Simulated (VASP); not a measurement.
# CaLaGaO4 (I4mm) in VASP: further runs

The runs below take CaLaGaO4 through single point, with PBEsol.

All numbers are computed with VASP 6.6.1; they aren't measurements. Logs are shortened: lines on timing, memory, paths and dates and some standing lists are left out, and cuts for length are marked.

## Step 1: The cell of the first run

It takes space group I4mm (No. 107, tetragonal). Conventional cell: a = 3.853 Å, b = 3.853 Å, c = 12.355 Å, α = 90.00°, β = 90.00°, γ = 90.00°. Ca (site symmetry 4mm) has 9 O at 2.30 to 2.75 Å within 3.0 Å. La (site symmetry 4mm) has 9 O at 2.30 to 2.75 Å within 3.0 Å. Within 2.6 Å of Ga (site symmetry 4mm) lie 6 O at 1.93 to 2.24 Å. O (site symmetry 2mm) has 2 Ga at 1.93 Å and 2 La at 2.60 Å and 2 Ca at 2.62 Å and 8 O at 2.72 to 2.87 Å within 2.9 Å. Within 3.0 Å of O (site symmetry 4mm) lie 1 Ga at 2.24 Å and 1 Ca at 2.30 Å and 4 La at 2.75 Å and 4 O at 2.86 Å. Within 2.6 Å of O (site symmetry 4mm) lie 1 Ga at 1.99 Å and 1 La at 2.30 Å.

## Step 2: Single point, PBEsol

Contents of INCAR:

```
SYSTEM = CaLaGaO4
PREC = Accurate
ENCUT = 520
EDIFF = 1E-6
ISMEAR = 0
SIGMA = 0.01
LREAL = .FALSE.
LASPH = .TRUE.
NELM = 80
ALGO = Normal
ISIF = 2
LWAVE = .FALSE.
LCHARG = .FALSE.
GGA = PS
NBANDS = 38
```

Contents of KPOINTS:

```
regular mesh
0
G
  8 8 8
  0 0 0
```

Contents of POSCAR:

```
CaLaGaO4
1.0
   -1.9263290000      1.9263290000      6.1776610000
    1.9263290000     -1.9263290000      6.1776610000
    1.9263290000      1.9263290000     -6.1776610000
Ca La Ga O
1 1 1 4
Direct
    0.6413930000      0.6413930000      0.0000000000
    0.3563520000      0.3563520000      0.0000000000
    0.0089280000      0.0089280000      0.0000000000
    0.9979610000      0.4979610000      0.5000000000
    0.4979610000      0.9979610000      0.5000000000
    0.8274000000      0.8274000000      0.0000000000
    0.1700030000      0.1700030000      0.0000000000
```

Potentials or basis: VASP PAW PBE potentials, release 64 (Ca_sv, La, Ga_d, O).

Launch:

```sh
cat potpaw_PBE.64/Ca_sv/POTCAR potpaw_PBE.64/La/POTCAR potpaw_PBE.64/Ga_d/POTCAR potpaw_PBE.64/O/POTCAR > POTCAR
mpirun -np 1 vasp_std > vasp.out
```

OUTCAR:

```text
SYSTEM = CaLaGaO4
   PREC = Accurate
   ENCUT = 520
   EDIFF = 1E-6
   ISMEAR = 0
   LREAL = .FALSE.
   LASPH = .TRUE.
   NELM = 80
   ISIF = 2
   GGA = PS

 ion  position               nearest neighbor table
   1  0.641  0.641  0.000-   6 2.30
   2  0.356  0.356  0.000-   7 2.30   5 2.60   4 2.60   4 2.60   5 2.60   6 2.75   6 2.75   6 2.75
                             6 2.75
   3  0.009  0.009  0.000-   4 1.93   5 1.93   4 1.93   5 1.93   7 1.99   6 2.24
   4  0.998  0.498  0.500-   3 1.93   3 1.93   2 2.60   2 2.60
   5  0.498  0.998  0.500-   3 1.93   3 1.93   2 2.60   2 2.60
   6  0.827  0.827  0.000-   3 2.24   1 2.30   2 2.75   2 2.75   2 2.75   2 2.75
   7  0.170  0.170  0.000-   3 1.99   2 2.30

  LATTYP: Found a body centered tetragonal cell.
 ALAT       =     3.8526580000
 C/A-ratio  =     3.2069604932

  Lattice vectors:

 A1 = (  -1.9263290000,   1.9263290000,   6.1776610000)
 A2 = (   1.9263290000,  -1.9263290000,   6.1776610000)
 A3 = (   1.9263290000,   1.9263290000,  -6.1776610000)

Analysis of symmetry for initial positions (statically):
=====================================================================
 Subroutine PRICEL returns:
 Original cell was already a primitive cell.

 Routine SETGRP: Setting up the symmetry group for a
 body centered tetragonal supercell.

 Subroutine GETGRP returns: Found  8 space group operations
 (whereof  8 operations were pure point group operations)
 out of a pool of 16 trial point group operations.

The static configuration has the point symmetry C_4v.

Analysis of symmetry for dynamics (positions and initial velocities):
=====================================================================
 Subroutine PRICEL returns:
 Original cell was already a primitive cell.

 Routine SETGRP: Setting up the symmetry group for a
 body centered tetragonal supercell.

 Subroutine GETGRP returns: Found  8 space group operations
 (whereof  8 operations were pure point group operations)
 out of a pool of 16 trial point group operations.

The dynamic configuration has the point symmetry C_4v.

 Subroutine INISYM returns: Found  8 space group operations
 (whereof  8 operations are pure point group operations),
 and found     1 'primitive' translations

----------------------------------------------------------------------------------------

[... 105 lines left out ...]
   NSW    =      0    number of steps for IOM
   IBRION =     -1    ionic relax: 0-MD 1-quasi-New 2-CG
   NFREE  =      0    steps in history (QN), initial steepest desc. (CG)
   ISIF   =      2    stress and relaxation
   ISYM   =      2    0-nonsym 1-usesym 2-fastsym
   POTIM  = 0.5000    time-step for ionic-motion
   TEBEG  =    0.0;   TEEND  =   0.0 temperature during run
   PSTRESS=    0.0 pullay stress
   NELECT =      58.0000    total number of electrons
   NUPDOWN=      -1.0000    fix difference up-down
   EMIN   =  10.00;   EMAX   =-10.00  energy-range for DOS
   EFERMI =   0.00;   METHOD = LEGACY
   ISMEAR =     0;   SIGMA  =   0.01  broadening in eV -4-tet -1-fermi 0-gaus
   EFERMI_NEDOS =   21; number of points for ismear=-14 and -15
   IALGO  =     38    algorithm
   IMIX   =      4    mixing-type and parameters
     AMIX     =   0.40;   BMIX     =  1.00
     AMIX_MAG =   1.60;   BMIX_MAG =  1.00
  volume/ion in A,a.u.               =      13.10        88.40
  Fermi-wavevector in a.u.,A,eV,Ry     =   1.405300  2.655633 26.869726  1.974869
  Thomas-Fermi vector in A             =   2.527775
   LORBIT       =      0    0 simple, 1 ext, 2 COOP (PROOUT), +10 PAW based schemes
   GGA     = PS    functional components
   LHFCALC =     F    Hartree Fock is set to
   AEXX    =    0.0000 exact exchange contribution
   IVDW    =     0    specifies the selected vdW correction
   LEPSILON=     F    determine dielectric tensor
   LRPA    =     F    only Hartree local field effects (RPA)
 non-spin polarized calculation
 Gauss-broadening in eV      SIGMA  =   0.01
  energy-cutoff  :      520.00
  volume of cell :       91.69
 maximum number of plane-waves:      2488
   NGX = 25   NGY = 25   NGZ = 25

 number of electron      58.0000004 magnetization

 Free energy of the ion-electron system (eV)
  ---------------------------------------------------
  ext. energy  EPLUGINS =         0.00000000
  ---------------------------------------------------
  free energy    TOTEN  =       -51.25403924 eV

  energy without entropy =      -51.25403924  energy(sigma->0) =      -51.25403924

 E-fermi :   4.7282     XC(G=0): -11.2938

 val. band max:        4.6234692402   @ k =   0.5000   0.5000   0.1250
 cond. band min:       7.9896239234   @ k =   0.5000   0.5000   0.5000
 fundamental gap:      3.3661546832
 Fermi energy:         4.7282108845

 k-point     1 :       0.0000    0.0000    0.0000
  band No.  band energies     occupation
      1     -33.4510      2.00000
      2     -25.2506      2.00000
      3     -14.8263      2.00000
      4     -14.5429      2.00000
      5     -14.5429      2.00000
      6     -13.0715      2.00000
[... 973 lines left out ...]
     37      10.5680      0.00000
     38      10.9211      0.00000

 [... further k-points ...]

------------------------ aborting loop because EDIFF is reached ----------------------------------------

  FORCE on cell =-STRESS in cart. coord.  units (eV):
  Direction    XX          YY          ZZ          XY          YZ          ZX
  --------------------------------------------------------------------------------------
  -------------------------------------------------------------------------------------
  Total       -3.1290681     -3.1290681     -3.1250576      0.0000000      0.0000000     -0.0000000
  in kB      -54.6739694    -54.6739694    -54.6038947      0.0000000      0.0000000     -0.0000000
  external PRESSURE =     -54.6506111 kB  Pullay stress =       0.0000000 kB

 VOLUME and BASIS-vectors are now :
 -----------------------------------------------------------------------------
  energy-cutoff  :      520.00
  volume of cell :       91.69
      direct lattice vectors                 reciprocal lattice vectors
    -1.926329000  1.926329000  6.177661000     0.000000000  0.259561061  0.080936782
     1.926329000 -1.926329000  6.177661000     0.259561061  0.000000000  0.080936782
     1.926329000  1.926329000 -6.177661000     0.259561061  0.259561061  0.000000000

 POSITION                                       TOTAL-FORCE (eV/Angst)
 -----------------------------------------------------------------------------------
      0.00000      0.00000      7.92462        -0.000000     -0.000000     -0.021442
      0.00000      0.00000      4.40284         0.000000      0.000000      0.124167
      0.00000      0.00000      0.11031         0.000000      0.000000      0.082367
      0.00000      1.92633      6.15247         0.000000     -0.000000     -0.069648
      1.92633      0.00000      6.15247        -0.000000      0.000000     -0.069648
      0.00000      0.00000     10.22279        -0.000000     -0.000000      0.036075
      0.00000      0.00000      2.10044        -0.000000     -0.000000     -0.081871
 -----------------------------------------------------------------------------------
    total drift:                                0.000003      0.000003     -0.000733

  FREE ENERGIE OF THE ION-ELECTRON SYSTEM (eV)
  ---------------------------------------------------
  free  energy   TOTEN  =       -51.2540392449 eV

  energy  without entropy=      -51.2540392449  energy(sigma->0) =      -51.25403924
```

stdout:

```text
POSCAR found type information on POSCAR CaLaGaO
 POSCAR found :  4 types and       7 ions
 scaLAPACK will be used
 -----------------------------------------------------------------------------
|                                                                             |
|                                                                             |
|     You enforced a specific xc type in the INCAR file but a different       |
|     I HOPE YOU KNOW WHAT YOU ARE DOING!                                     |
|                                                                             |
 -----------------------------------------------------------------------------

 LDA part: xc-table for (Slater+PW92), standard interpolation
 POSCAR, INCAR and KPOINTS ok, starting setup
 FFT: planning ... GRIDC
 FFT: planning ... GRID_SOFT
 FFT: planning ... GRID
 WAVECAR not read
 entering main loop
```

Wall time 30 min (1 thread of Intel Xeon 8259CL, shared host); peak memory 0.53 GiB.

What came out:

```yaml
Free_energy: -51.2540 eV
Pressure: -5.5 GPa
Largest_force: 0.124 eV/Å
Band_gap_on_the_k_mesh: 3.37 eV (least direct gap 3.61 eV)
```

Forces in eV/Å, atoms in the order of the input:
```
Ca   0.000  0.000 -0.021
La   0.000  0.000  0.124
Ga   0.000  0.000  0.082
O    0.000  0.000 -0.070
O    0.000  0.000 -0.070
O    0.000  0.000  0.036
O    0.000  0.000 -0.082
```

Levels at points of the mesh, in eV from the valence-band top:
| k point | band 27 | band 28 | band 29 | band 30 | band 31 | band 32 |
| --- | --- | --- | --- | --- | --- | --- |
| (0.00, 0.00, 0.00) | -0.21 | -0.21 | -0.13 | 3.91 | 4.00 | 4.78 |
| (0.50, 0.00, 0.00) | -0.64 | -0.36 | -0.22 | 4.84 | 4.99 | 5.11 |
| (0.50, 0.50, 0.00) | -0.06 | -0.02 | -0.01 | 4.88 | 4.96 | 5.05 |
| (0.50, 0.50, 0.50) | -0.60 | -0.24 | -0.24 | 3.37 | 4.33 | 4.64 |

Caveat: the cell stands under tension; the PAW data sets were made with another functional, which shifts forces and pressure a little; spin-orbit coupling is left out, which moves the levels of the heavy elements. A k mesh can miss the band edges.

## Step 3: Single point, PBEsol

Contents of INCAR:

```
PREC = Accurate ; ENCUT = 520
EDIFF = 1E-6 ; ISMEAR = 0
SIGMA = 0.01 ; LREAL = False
LASPH = True ; NELM = 100
ALGO = Normal ; ISIF = 2
LWAVE = False ; LCHARG = False
GGA = PS ; NBANDS = 38
```

Contents of KPOINTS:

```
Automatic mesh
0
Gamma
  8 8 8
```

POSCAR is that of step 2.

Potentials or basis: VASP PAW PBE potentials, release 64 (Ca_sv, La, Ga_d, O).

Launch:

```sh
cat potpaw_PBE.64/Ca_sv/POTCAR potpaw_PBE.64/La/POTCAR potpaw_PBE.64/Ga_d/POTCAR potpaw_PBE.64/O/POTCAR > POTCAR
mpirun -np 1 vasp_std > vasp.out
```

OUTCAR:

```text
PREC = Accurate
   ENCUT = 520
   EDIFF = 1E-6
   ISMEAR = 0
   LREAL = False
   LASPH = True
   NELM = 100
   ISIF = 2
   GGA = PS

 ion  position               nearest neighbor table
   1  0.641  0.641  0.000-   6 2.30
   2  0.356  0.356  0.000-   7 2.30   5 2.60   4 2.60   4 2.60   5 2.60   6 2.75   6 2.75   6 2.75
                             6 2.75
   3  0.009  0.009  0.000-   4 1.93   5 1.93   4 1.93   5 1.93   7 1.99   6 2.24
   4  0.998  0.498  0.500-   3 1.93   3 1.93   2 2.60   2 2.60
   5  0.498  0.998  0.500-   3 1.93   3 1.93   2 2.60   2 2.60
   6  0.827  0.827  0.000-   3 2.24   1 2.30   2 2.75   2 2.75   2 2.75   2 2.75
   7  0.170  0.170  0.000-   3 1.99   2 2.30

  LATTYP: Found a body centered tetragonal cell.
 ALAT       =     3.8526580000
 C/A-ratio  =     3.2069604932

  Lattice vectors:

 A1 = (  -1.9263290000,   1.9263290000,   6.1776610000)
 A2 = (   1.9263290000,  -1.9263290000,   6.1776610000)
 A3 = (   1.9263290000,   1.9263290000,  -6.1776610000)

Analysis of symmetry for initial positions (statically):
=====================================================================
 Subroutine PRICEL returns:
 Original cell was already a primitive cell.

 Routine SETGRP: Setting up the symmetry group for a
 body centered tetragonal supercell.

 Subroutine GETGRP returns: Found  8 space group operations
 (whereof  8 operations were pure point group operations)
 out of a pool of 16 trial point group operations.

The static configuration has the point symmetry C_4v.

Analysis of symmetry for dynamics (positions and initial velocities):
=====================================================================
 Subroutine PRICEL returns:
 Original cell was already a primitive cell.

 Routine SETGRP: Setting up the symmetry group for a
 body centered tetragonal supercell.
[... 135 lines left out ...]
     AMIX_MAG =   1.60;   BMIX_MAG =  1.00
  volume/ion in A,a.u.               =      13.10        88.40
  Fermi-wavevector in a.u.,A,eV,Ry     =   1.405300  2.655633 26.869726  1.974869
  Thomas-Fermi vector in A             =   2.527775
   LORBIT       =      0    0 simple, 1 ext, 2 COOP (PROOUT), +10 PAW based schemes
   GGA     = PS    functional components
   LHFCALC =     F    Hartree Fock is set to
   AEXX    =    0.0000 exact exchange contribution
   IVDW    =     0    specifies the selected vdW correction
   LEPSILON=     F    determine dielectric tensor
   LRPA    =     F    only Hartree local field effects (RPA)
 non-spin polarized calculation
 Gauss-broadening in eV      SIGMA  =   0.01
  energy-cutoff  :      520.00
  volume of cell :       91.69
 maximum number of plane-waves:      2488
   NGX = 25   NGY = 25   NGZ = 25

 number of electron      58.0000004 magnetization

 Free energy of the ion-electron system (eV)
  ---------------------------------------------------
  ext. energy  EPLUGINS =         0.00000000
  ---------------------------------------------------
  free energy    TOTEN  =       -51.25403924 eV

  energy without entropy =      -51.25403924  energy(sigma->0) =      -51.25403924

 E-fermi :   4.7282     XC(G=0): -11.2938

 val. band max:        4.6234692402   @ k =   0.5000   0.5000   0.1250
 cond. band min:       7.9896239234   @ k =   0.5000   0.5000   0.5000
 fundamental gap:      3.3661546832
 Fermi energy:         4.7282108845

 k-point     1 :       0.0000    0.0000    0.0000
  band No.  band energies     occupation
      1     -33.4510      2.00000
      2     -25.2506      2.00000
      3     -14.8263      2.00000
      4     -14.5429      2.00000
      5     -14.5429      2.00000
      6     -13.0715      2.00000
[... 973 lines left out ...]
     37      10.5680      0.00000
     38      10.9211      0.00000

 [... further k-points ...]

------------------------ aborting loop because EDIFF is reached ----------------------------------------

  FORCE on cell =-STRESS in cart. coord.  units (eV):
  Direction    XX          YY          ZZ          XY          YZ          ZX
  --------------------------------------------------------------------------------------
  -------------------------------------------------------------------------------------
  Total       -3.1290681     -3.1290681     -3.1250576      0.0000000      0.0000000     -0.0000000
  in kB      -54.6739694    -54.6739694    -54.6038947      0.0000000      0.0000000     -0.0000000
  external PRESSURE =     -54.6506111 kB  Pullay stress =       0.0000000 kB

 VOLUME and BASIS-vectors are now :
 -----------------------------------------------------------------------------
  energy-cutoff  :      520.00
  volume of cell :       91.69
      direct lattice vectors                 reciprocal lattice vectors
    -1.926329000  1.926329000  6.177661000     0.000000000  0.259561061  0.080936782
     1.926329000 -1.926329000  6.177661000     0.259561061  0.000000000  0.080936782
     1.926329000  1.926329000 -6.177661000     0.259561061  0.259561061  0.000000000

 POSITION                                       TOTAL-FORCE (eV/Angst)
 -----------------------------------------------------------------------------------
      0.00000      0.00000      7.92462        -0.000000     -0.000000     -0.021442
      0.00000      0.00000      4.40284         0.000000      0.000000      0.124167
      0.00000      0.00000      0.11031         0.000000      0.000000      0.082367
      0.00000      1.92633      6.15247         0.000000     -0.000000     -0.069648
      1.92633      0.00000      6.15247        -0.000000      0.000000     -0.069648
      0.00000      0.00000     10.22279        -0.000000     -0.000000      0.036075
      0.00000      0.00000      2.10044        -0.000000     -0.000000     -0.081871
 -----------------------------------------------------------------------------------
    total drift:                                0.000003      0.000003     -0.000733

  FREE ENERGIE OF THE ION-ELECTRON SYSTEM (eV)
  ---------------------------------------------------
  free  energy   TOTEN  =       -51.2540392449 eV

  energy  without entropy=      -51.2540392449  energy(sigma->0) =      -51.25403924
```

OSZICAR:

```text
N       E                     dE             d eps       ncg     rms          rms(c)
DAV:   1     0.663658158643E+03    0.66366E+03   -0.26443E+04  5116   0.243E+03
DAV:   2     0.101571237561E+03   -0.56209E+03   -0.51547E+03  4842   0.518E+02
DAV:   3    -0.425114883133E+02   -0.14408E+03   -0.13531E+03  5784   0.212E+02
DAV:   4    -0.558303103545E+02   -0.13319E+02   -0.13256E+02  7184   0.683E+01
DAV:   5    -0.566589785429E+02   -0.82867E+00   -0.82782E+00  7916   0.148E+01    0.144E+01
DAV:   6    -0.513570209158E+02    0.53020E+01   -0.37487E+01  8520   0.496E+01    0.595E+00
DAV:   7    -0.513182698583E+02    0.38751E-01   -0.33228E+00  6968   0.121E+01    0.322E+00
DAV:   8    -0.512574218358E+02    0.60848E-01   -0.35687E-01  7648   0.463E+00    0.828E-01
DAV:   9    -0.512524110900E+02    0.50107E-02   -0.66483E-02  7836   0.175E+00    0.243E-01
DAV:  10    -0.512534875603E+02   -0.10765E-02   -0.12025E-02  7390   0.771E-01    0.143E-01
DAV:  11    -0.512538971659E+02   -0.40961E-03   -0.22123E-03  7920   0.321E-01    0.715E-02
DAV:  12    -0.512540088881E+02   -0.11172E-03   -0.84033E-04  7596   0.187E-01    0.325E-02
DAV:  13    -0.512540311488E+02   -0.22261E-04   -0.25555E-04  8104   0.109E-01    0.168E-02
DAV:  14    -0.512540355977E+02   -0.44489E-05   -0.33572E-05  8134   0.466E-02    0.122E-02
DAV:  15    -0.512540402676E+02   -0.46699E-05   -0.42151E-05  7024   0.397E-02    0.920E-03
DAV:  16    -0.512540394203E+02    0.84730E-06   -0.14640E-05  7300   0.214E-02    0.396E-03
DAV:  17    -0.512540392449E+02    0.17539E-06   -0.27079E-06  4848   0.117E-02
   1 F= -.51254039E+02 E0= -.51254039E+02  d E =-.996747E-52
```

Wall time 35 min (1 thread of Intel Xeon 8259CL, shared host); peak memory 0.53 GiB.

Results:

- Free energy: -51.2540 eV
- Pressure: -5.5 GPa
- Largest force: 0.124 eV/Å
- Band gap on the k mesh: 3.37 eV (least direct gap 3.61 eV)

Forces in eV/Å, atoms in the order of the input:
```
Ca   0.000  0.000 -0.021
La   0.000  0.000  0.124
Ga   0.000  0.000  0.082
O    0.000  0.000 -0.070
O    0.000  0.000 -0.070
O    0.000  0.000  0.036
O    0.000  0.000 -0.082
```

Caveat: the cell stands under tension; the PAW data sets were made with another functional, which shifts forces and pressure a little; spin-orbit coupling is left out, which moves the levels of the heavy elements. A k mesh can miss the band edges.
